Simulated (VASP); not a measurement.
# Cu (Copper) (Fm-3m): heat capacity and expansion from phonons, part 5 of 6

Wanted: volume, bulk modulus and heat capacity of Cu (Copper) against temperature. The start is a cell from a database of measured crystal structures.

VASP 6.6.1; PBEsol; plane waves and PAW (Cu).

So far. Step 10 (Static energy at fixed volume, volume scale 0.98): Little changed from the start: no atom moved by 0.005 Å and no cell edge by 0.1 %.

## Step 11: Force constants in the supercell, volume scale 0.98

System of this step: Cu (Copper). The cell holds 64 atoms: 64 Cu. Cell: a = 10.013 Å, b = 10.013 Å, c = 10.013 Å, α = 60.0°, β = 60.0°, γ = 60.0°. It derives from Cu (Copper), repeated 4×4×4.

INCAR

```
SYSTEM = Cu
PREC = Accurate
ENCUT = 400
EDIFF = 1E-07
NELM = 100
ISMEAR = 1
SIGMA = 0.15
LREAL = Auto
ALGO = Normal
GGA = PS
LASPH = .TRUE.
LWAVE = .FALSE.
LCHARG = .FALSE.
KPAR = 12
IBRION = 6
NSW = 1
NFREE = 2
POTIM = 0.015
ISIF = 0
ADDGRID = .TRUE.
```

POSCAR

```
Cu
1.0
    0.0000000000      7.0802102200      7.0802102200
    7.0802102200      0.0000000000      7.0802102200
    7.0802102200      7.0802102200      0.0000000000
Cu
64
Direct
    0.0000000000      0.0000000000      0.0000000000
    0.0000000000      0.0000000000      0.2500000000
    0.0000000000      0.0000000000      0.5000000000
    0.0000000000      0.0000000000      0.7500000000
    0.0000000000      0.2500000000      0.0000000000
    0.0000000000      0.2500000000      0.2500000000
    0.0000000000      0.2500000000      0.5000000000
    0.0000000000      0.2500000000      0.7500000000
    0.0000000000      0.5000000000      0.0000000000
    0.0000000000      0.5000000000      0.2500000000
    0.0000000000      0.5000000000      0.5000000000
    0.0000000000      0.5000000000      0.7500000000
    0.0000000000      0.7500000000      0.0000000000
    0.0000000000      0.7500000000      0.2500000000
    0.0000000000      0.7500000000      0.5000000000
    0.0000000000      0.7500000000      0.7500000000
    0.2500000000      0.0000000000      0.0000000000
    0.2500000000      0.0000000000      0.2500000000
    0.2500000000      0.0000000000      0.5000000000
    0.2500000000      0.0000000000      0.7500000000
    0.2500000000      0.2500000000      0.0000000000
    0.2500000000      0.2500000000      0.2500000000
    0.2500000000      0.2500000000      0.5000000000
    0.2500000000      0.2500000000      0.7500000000
    0.2500000000      0.5000000000      0.0000000000
    0.2500000000      0.5000000000      0.2500000000
    0.2500000000      0.5000000000      0.5000000000
    0.2500000000      0.5000000000      0.7500000000
    0.2500000000      0.7500000000      0.0000000000
    0.2500000000      0.7500000000      0.2500000000
    0.2500000000      0.7500000000      0.5000000000
    0.2500000000      0.7500000000      0.7500000000
    0.5000000000      0.0000000000      0.0000000000
    0.5000000000      0.0000000000      0.2500000000
    0.5000000000      0.0000000000      0.5000000000
    0.5000000000      0.0000000000      0.7500000000
    0.5000000000      0.2500000000      0.0000000000
    0.5000000000      0.2500000000      0.2500000000
    0.5000000000      0.2500000000      0.5000000000
    0.5000000000      0.2500000000      0.7500000000
    0.5000000000      0.5000000000      0.0000000000
    0.5000000000      0.5000000000      0.2500000000
    0.5000000000      0.5000000000      0.5000000000
    0.5000000000      0.5000000000      0.7500000000
    0.5000000000      0.7500000000      0.0000000000
    0.5000000000      0.7500000000      0.2500000000
    0.5000000000      0.7500000000      0.5000000000
    0.5000000000      0.7500000000      0.7500000000
    0.7500000000      0.0000000000      0.0000000000
    0.7500000000      0.0000000000      0.2500000000
    0.7500000000      0.0000000000      0.5000000000
    0.7500000000      0.0000000000      0.7500000000
    0.7500000000      0.2500000000      0.0000000000
    0.7500000000      0.2500000000      0.2500000000
    0.7500000000      0.2500000000      0.5000000000
    0.7500000000      0.2500000000      0.7500000000
    0.7500000000      0.5000000000      0.0000000000
    0.7500000000      0.5000000000      0.2500000000
    0.7500000000      0.5000000000      0.5000000000
    0.7500000000      0.5000000000      0.7500000000
    0.7500000000      0.7500000000      0.0000000000
    0.7500000000      0.7500000000      0.2500000000
    0.7500000000      0.7500000000      0.5000000000
    0.7500000000      0.7500000000      0.7500000000
```

KPOINTS

```
Automatic mesh
0
Gamma
4 4 4
0 0 0
```

PAW data sets: Cu (PBE family, release 64).

Run with:

```bash
> mpirun -np 12 vasp_std
```

Log:

```text
[... set-up lines as in an earlier step ...]
 entering main loop
       N       E                     dE             d eps       ncg     rms          rms(c)
DAV:   1     0.751297640584E+04    0.75130E+04   -0.22349E+05  6752   0.251E+03
DAV:   2     0.121352396298E+04   -0.62995E+04   -0.60866E+04  6752   0.600E+02
DAV:   3    -0.205727754647E+03   -0.14193E+04   -0.13244E+04  6752   0.292E+02
DAV:   4    -0.342294782791E+03   -0.13657E+03   -0.12672E+03  7080   0.120E+02
[...]
DAV:  14    -0.275576842213E+03    0.62880E-06   -0.27893E-07  5160   0.144E-03    0.663E-04
DAV:  15    -0.275576842074E+03    0.13875E-06   -0.27402E-08  3640   0.753E-04    0.723E-05
DAV:  16    -0.275576842018E+03    0.56782E-07   -0.89698E-09  3640   0.224E-04
   1 F= -.27557684E+03 E0= -.27557782E+03  d E =0.293411E-02
 Found     1 degrees of freedom:
 Finite differences POTIM= 0.01500 DOF=   1
[...]
N       E                     dE             d eps       ncg     rms          rms(c)
DAV:   1    -0.275573893265E+03    0.29488E-02   -0.12722E+00 11242   0.180E+00    0.751E-02
[...]
DAV:   9    -0.275575895856E+03    0.76485E-07   -0.11024E-06 12938   0.882E-03    0.123E-03
DAV:  10    -0.275575895813E+03    0.42448E-07   -0.14021E-07  6434   0.460E-03
   2 F= -.27557590E+03 E0= -.27557687E+03  d E =0.293662E-02
 Finite differences progress:
  Degree of freedom:   1/  1
  Displacement:        1/  2
  Total:               1/  2
[...]
N       E                     dE             d eps       ncg     rms          rms(c)
DAV:   1    -0.275568645544E+03    0.72503E-02   -0.44342E+00 11228   0.331E+00    0.156E-01
DAV:   2    -0.275576505147E+03   -0.78596E-02   -0.83017E-02 16640   0.102E+00    0.199E-01
DAV:   3    -0.275576346703E+03    0.15844E-03   -0.33485E-03 11690   0.541E-01    0.132E-01
DAV:   4    -0.275576143773E+03    0.20293E-03   -0.57161E-04 12936   0.166E-01    0.102E-01
[...]
DAV:   9    -0.275575895918E+03    0.43301E-06   -0.42243E-06 18448   0.152E-02    0.208E-03
DAV:  10    -0.275575895817E+03    0.10058E-06   -0.49391E-07 11522   0.793E-03    0.127E-03
DAV:  11    -0.275575895805E+03    0.12340E-07   -0.35507E-07  9478   0.630E-03
   3 F= -.27557590E+03 E0= -.27557687E+03  d E =0.293660E-02
 Finite differences progress:
  Degree of freedom:   1/  1
  Displacement:        2/  2
  Total:               2/  2
```

Wall time 31 min (12 MPI ranks of Intel Xeon 6975P-C (Granite Rapids), shared host); peak memory 38 GiB.

From OUTCAR (step 11):

```text
 POSITION                                       TOTAL-FORCE (eV/Angst)
 -----------------------------------------------------------------------------------
     -0.01500      0.00000      0.00000         0.125553     -0.000000      0.000000
      1.77005      1.77005      0.00000        -0.015532     -0.017410      0.000000
      3.54011      3.54011      0.00000        -0.000142     -0.000387      0.000000
      5.31016      5.31016      0.00000        -0.016250     -0.018426      0.000000
      1.77005      0.00000      1.77005        -0.015532     -0.000000     -0.017410
      3.54011      1.77005      1.77005        -0.000565     -0.000266     -0.000266
      5.31016      3.54011      1.77005        -0.000174     -0.000285      0.000169
      7.08021      5.31016      1.77005         0.002037      0.000053     -0.000053
      3.54011      0.00000      3.54011        -0.000142     -0.000000     -0.000387
      5.31016      1.77005      3.54011        -0.000174      0.000169     -0.000285
      7.08021      3.54011      3.54011         0.000125     -0.000000      0.000000
      8.85026      5.31016      3.54011        -0.000173      0.000176     -0.000250
      5.31016      0.00000      5.31016        -0.016250     -0.000000     -0.018426
      7.08021      1.77005      5.31016         0.002037     -0.000053      0.000053
[...]
-----------------------------------------------------------------------------------
    total drift:                                0.000044      0.000000      0.000000

  FREE ENERGIE OF THE ION-ELECTRON SYSTEM (eV)
  ---------------------------------------------------
  free  energy   TOTEN  =      -275.5758958049 eV

  energy  without entropy=     -275.5788324063  energy(sigma->0) =     -275.57687467

[... 1 part as in an earlier step ...]

[... 2 further parts left out ...]
[key lines of the parts left out:]
E-fermi :   8.1657
```

## Step 12: Static energy at fixed volume, volume scale 1.06

System of this step: Cu (Copper). Symmetry: Fm-3m, No. 225, cubic system. The conventional cell has a = 3.634 Å, b = 3.634 Å, c = 3.634 Å, α = 90.00°, β = 90.00°, γ = 90.00°. Nearest to Cu lie 12 Cu at 2.57 Å.

INCAR

```
SYSTEM = Cu
PREC = Accurate
ENCUT = 400
EDIFF = 1E-08
NELM = 100
ISMEAR = 1
SIGMA = 0.15
LREAL = .FALSE.
ALGO = Normal
GGA = PS
NBANDS = 11
LASPH = .TRUE.
LORBIT = 11
LWAVE = .FALSE.
LCHARG = .FALSE.
KPAR = 12
IBRION = 2
NSW = 30
ISIF = 4
EDIFFG = -0.002
```

POSCAR

```
Cu
1.0
    0.0000000000      1.8169630317      1.8169630317
    1.8169630317      0.0000000000      1.8169630317
    1.8169630317      1.8169630317      0.0000000000
Cu
1
Direct
    0.0000000000      0.0000000000      0.0000000000
```

KPOINTS

```
Automatic mesh
0
Gamma
16 16 16
0 0 0
```

Run with:

```bash
> mpirun -np 12 vasp_std
```

Log:

```text
[... set-up lines as in an earlier step ...]
 entering main loop
       N       E                     dE             d eps       ncg     rms          rms(c)
DAV:   1     0.359343244436E+02    0.35934E+02   -0.46428E+03  3481   0.137E+03
DAV:   2    -0.449956103482E+01   -0.40434E+02   -0.37397E+02  3262   0.182E+02
DAV:   3    -0.535928398326E+01   -0.85972E+00   -0.85553E+00  3624   0.341E+01
DAV:   4    -0.536473135898E+01   -0.54474E-02   -0.54465E-02  3572   0.234E+00
[...]
DAV:  12    -0.429341624406E+01    0.35394E-07   -0.29361E-08  2542   0.318E-03    0.818E-05
DAV:  13    -0.429341626717E+01   -0.23112E-07   -0.15192E-09  2051   0.463E-04    0.974E-06
DAV:  14    -0.429341626838E+01   -0.12112E-08   -0.19782E-10  1811   0.184E-04
   1 F= -.42934163E+01 E0= -.42933985E+01  d E =-.429342E+01
[...]
reached required accuracy - stopping structural energy minimisation
```

Wall time 4 s (12 MPI ranks); peak memory 1.4 GiB; 39 s of CPU time.

Parts of OUTCAR (step 12):

```text
  Total       -0.6385182     -0.6385182     -0.6385182      0.0000000     -0.0000000      0.0000000
  in kB      -85.2737953    -85.2737953    -85.2737953      0.0000000     -0.0000000      0.0000000
  external PRESSURE =     -85.2737953 kB  Pullay stress =       0.0000000 kB

 POSITION                                       TOTAL-FORCE (eV/Angst)
 -----------------------------------------------------------------------------------
      0.00000      0.00000      0.00000         0.000000     -0.000000     -0.000000
 -----------------------------------------------------------------------------------
    total drift:                                0.000000     -0.000000     -0.000000

  FREE ENERGIE OF THE ION-ELECTRON SYSTEM (eV)
  ---------------------------------------------------
  free  energy   TOTEN  =        -4.2934162684 eV

  energy  without entropy=       -4.2933629020  energy(sigma->0) =       -4.29339848

[... 2 parts as in an earlier step ...]

[... 2 further parts left out ...]
[key lines of the parts left out:]
E-fermi :   7.1505
```

## Step 13: Force constants in the supercell, volume scale 1.06

System of this step: Cu (Copper). The cell holds 64 atoms: 64 Cu. Cell: a = 10.278 Å, b = 10.278 Å, c = 10.278 Å, α = 60.0°, β = 60.0°, γ = 60.0°. It derives from Cu (Copper), repeated 4×4×4.

INCAR

```
SYSTEM = Cu
PREC = Accurate
ENCUT = 400
EDIFF = 1E-07
NELM = 100
ISMEAR = 1
SIGMA = 0.15
LREAL = Auto
ALGO = Normal
GGA = PS
LASPH = .TRUE.
LWAVE = .FALSE.
LCHARG = .FALSE.
KPAR = 12
IBRION = 6
NSW = 1
NFREE = 2
POTIM = 0.015
ISIF = 0
ADDGRID = .TRUE.
```

POSCAR

```
Cu
1.0
    0.0000000000      7.2678521268      7.2678521268
    7.2678521268      0.0000000000      7.2678521268
    7.2678521268      7.2678521268      0.0000000000
Cu
64
Direct
    0.0000000000      0.0000000000      0.0000000000
    0.0000000000      0.0000000000      0.2500000000
    0.0000000000      0.0000000000      0.5000000000
    0.0000000000      0.0000000000      0.7500000000
    0.0000000000      0.2500000000      0.0000000000
    0.0000000000      0.2500000000      0.2500000000
    0.0000000000      0.2500000000      0.5000000000
    0.0000000000      0.2500000000      0.7500000000
    0.0000000000      0.5000000000      0.0000000000
    0.0000000000      0.5000000000      0.2500000000
    0.0000000000      0.5000000000      0.5000000000
    0.0000000000      0.5000000000      0.7500000000
    0.0000000000      0.7500000000      0.0000000000
    0.0000000000      0.7500000000      0.2500000000
    0.0000000000      0.7500000000      0.5000000000
    0.0000000000      0.7500000000      0.7500000000
    0.2500000000      0.0000000000      0.0000000000
    0.2500000000      0.0000000000      0.2500000000
    0.2500000000      0.0000000000      0.5000000000
    0.2500000000      0.0000000000      0.7500000000
    0.2500000000      0.2500000000      0.0000000000
    0.2500000000      0.2500000000      0.2500000000
    0.2500000000      0.2500000000      0.5000000000
    0.2500000000      0.2500000000      0.7500000000
    0.2500000000      0.5000000000      0.0000000000
    0.2500000000      0.5000000000      0.2500000000
    0.2500000000      0.5000000000      0.5000000000
    0.2500000000      0.5000000000      0.7500000000
    0.2500000000      0.7500000000      0.0000000000
    0.2500000000      0.7500000000      0.2500000000
    0.2500000000      0.7500000000      0.5000000000
    0.2500000000      0.7500000000      0.7500000000
    0.5000000000      0.0000000000      0.0000000000
    0.5000000000      0.0000000000      0.2500000000
    0.5000000000      0.0000000000      0.5000000000
    0.5000000000      0.0000000000      0.7500000000
    0.5000000000      0.2500000000      0.0000000000
    0.5000000000      0.2500000000      0.2500000000
    0.5000000000      0.2500000000      0.5000000000
    0.5000000000      0.2500000000      0.7500000000
    0.5000000000      0.5000000000      0.0000000000
    0.5000000000      0.5000000000      0.2500000000
    0.5000000000      0.5000000000      0.5000000000
    0.5000000000      0.5000000000      0.7500000000
    0.5000000000      0.7500000000      0.0000000000
    0.5000000000      0.7500000000      0.2500000000
    0.5000000000      0.7500000000      0.5000000000
    0.5000000000      0.7500000000      0.7500000000
    0.7500000000      0.0000000000      0.0000000000
    0.7500000000      0.0000000000      0.2500000000
    0.7500000000      0.0000000000      0.5000000000
    0.7500000000      0.0000000000      0.7500000000
    0.7500000000      0.2500000000      0.0000000000
    0.7500000000      0.2500000000      0.2500000000
    0.7500000000      0.2500000000      0.5000000000
    0.7500000000      0.2500000000      0.7500000000
    0.7500000000      0.5000000000      0.0000000000
    0.7500000000      0.5000000000      0.2500000000
    0.7500000000      0.5000000000      0.5000000000
    0.7500000000      0.5000000000      0.7500000000
    0.7500000000      0.7500000000      0.0000000000
    0.7500000000      0.7500000000      0.2500000000
    0.7500000000      0.7500000000      0.5000000000
    0.7500000000      0.7500000000      0.7500000000
```

KPOINTS

```
Automatic mesh
0
Gamma
4 4 4
0 0 0
```

Run with:

```bash
> mpirun -np 12 vasp_std
```

Log:

```text
[... set-up lines as in an earlier step ...]
 entering main loop
       N       E                     dE             d eps       ncg     rms          rms(c)
DAV:   1     0.739717856213E+04    0.73972E+04   -0.22632E+05  6752   0.245E+03
DAV:   2     0.115695770823E+04   -0.62402E+04   -0.60396E+04  6752   0.588E+02
DAV:   3    -0.212964389894E+03   -0.13699E+04   -0.12745E+04  6752   0.285E+02
DAV:   4    -0.339936519007E+03   -0.12697E+03   -0.11734E+03  7088   0.116E+02
[...]
DAV:  15    -0.274815276598E+03    0.18072E-06   -0.54329E-08  3712   0.117E-03    0.349E-04
DAV:  16    -0.274815276444E+03    0.15368E-06   -0.17130E-08  3664   0.332E-04    0.272E-05
DAV:  17    -0.274815276462E+03   -0.17331E-07   -0.49269E-09  3640   0.281E-04
   1 F= -.27481528E+03 E0= -.27481414E+03  d E =-.341862E-02
 Found     1 degrees of freedom:
 Finite differences POTIM= 0.01500 DOF=   1
[...]
N       E                     dE             d eps       ncg     rms          rms(c)
DAV:   1    -0.274812728847E+03    0.25476E-02   -0.12741E+00 11222   0.180E+00    0.699E-02
[...]
DAV:   9    -0.274814609147E+03    0.10064E-06   -0.97441E-07 14664   0.775E-03    0.117E-03
DAV:  10    -0.274814609101E+03    0.45184E-07   -0.10842E-07  6498   0.389E-03
   2 F= -.27481461E+03 E0= -.27481347E+03  d E =-.341984E-02
 Finite differences progress:
  Degree of freedom:   1/  1
  Displacement:        1/  2
  Total:               1/  2
[...]
N       E                     dE             d eps       ncg     rms          rms(c)
DAV:   1    -0.274807565905E+03    0.70432E-02   -0.44392E+00 11208   0.330E+00    0.146E-01
DAV:   2    -0.274815196816E+03   -0.76309E-02   -0.80006E-02 16696   0.102E+00    0.199E-01
DAV:   3    -0.274815000327E+03    0.19649E-03   -0.32515E-03 11658   0.542E-01    0.124E-01
DAV:   4    -0.274814858572E+03    0.14176E-03   -0.57001E-04 11896   0.141E-01    0.101E-01
[...]
DAV:   8    -0.274814609919E+03    0.79343E-06   -0.85463E-06 11872   0.277E-02    0.720E-03
DAV:   9    -0.274814609194E+03    0.72466E-06   -0.48361E-06 18840   0.168E-02    0.227E-03
DAV:  10    -0.274814609104E+03    0.90353E-07   -0.59823E-07 11680   0.778E-03
   3 F= -.27481461E+03 E0= -.27481347E+03  d E =-.341986E-02
 Finite differences progress:
  Degree of freedom:   1/  1
  Displacement:        2/  2
  Total:               2/  2
```

Wall time 36 min (12 MPI ranks); peak memory 40 GiB.

From OUTCAR (step 13):

```text
 POSITION                                       TOTAL-FORCE (eV/Angst)
 -----------------------------------------------------------------------------------
     -0.01500      0.00000      0.00000         0.088942      0.000000      0.000000
      1.81696      1.81696      0.00000        -0.010577     -0.011507      0.000000
      3.63393      3.63393      0.00000        -0.000010     -0.000113      0.000000
      5.45089      5.45089      0.00000        -0.011131     -0.012257      0.000000
      1.81696      0.00000      1.81696        -0.010577      0.000000     -0.011507
      3.63393      1.81696      1.81696        -0.000537     -0.000296     -0.000296
      5.45089      3.63393      1.81696        -0.000189     -0.000311      0.000161
      7.26785      5.45089      1.81696         0.001033      0.000028     -0.000028
      3.63393      0.00000      3.63393        -0.000010      0.000000     -0.000113
      5.45089      1.81696      3.63393        -0.000189      0.000161     -0.000311
      7.26785      3.63393      3.63393         0.000008      0.000000      0.000000
      9.08482      5.45089      3.63393        -0.000200      0.000176     -0.000279
      5.45089      0.00000      5.45089        -0.011131      0.000000     -0.012257
      7.26785      1.81696      5.45089         0.001033     -0.000028      0.000028
[...]
-----------------------------------------------------------------------------------
    total drift:                               -0.000006     -0.000000     -0.000000

  FREE ENERGIE OF THE ION-ELECTRON SYSTEM (eV)
  ---------------------------------------------------
  free  energy   TOTEN  =      -274.8146091040 eV

  energy  without entropy=     -274.8111892458  energy(sigma->0) =     -274.81346915

[... 1 part as in an earlier step ...]

[... 2 further parts left out ...]
[key lines of the parts left out:]
E-fermi :   7.1504
```

(Part 5 of 6 ends here.)

[Lines on the potential files, build, host, timing and source positions are cut from VASP's logs without a mark.]

[Logs are printed without paths, hosts, clocks, repeated set-up lines and the standing remarks that a program may print on its own settings, such as how far it seeks lower states.]

[Hosts, paths, dates, database ids (printed as entryN), source tags and the programs' standing remarks are cut or masked in the printed files.]

[In band tables of VASP the shares of atoms and orbitals are scaled to a sum of 1 inside the atoms' spheres.]
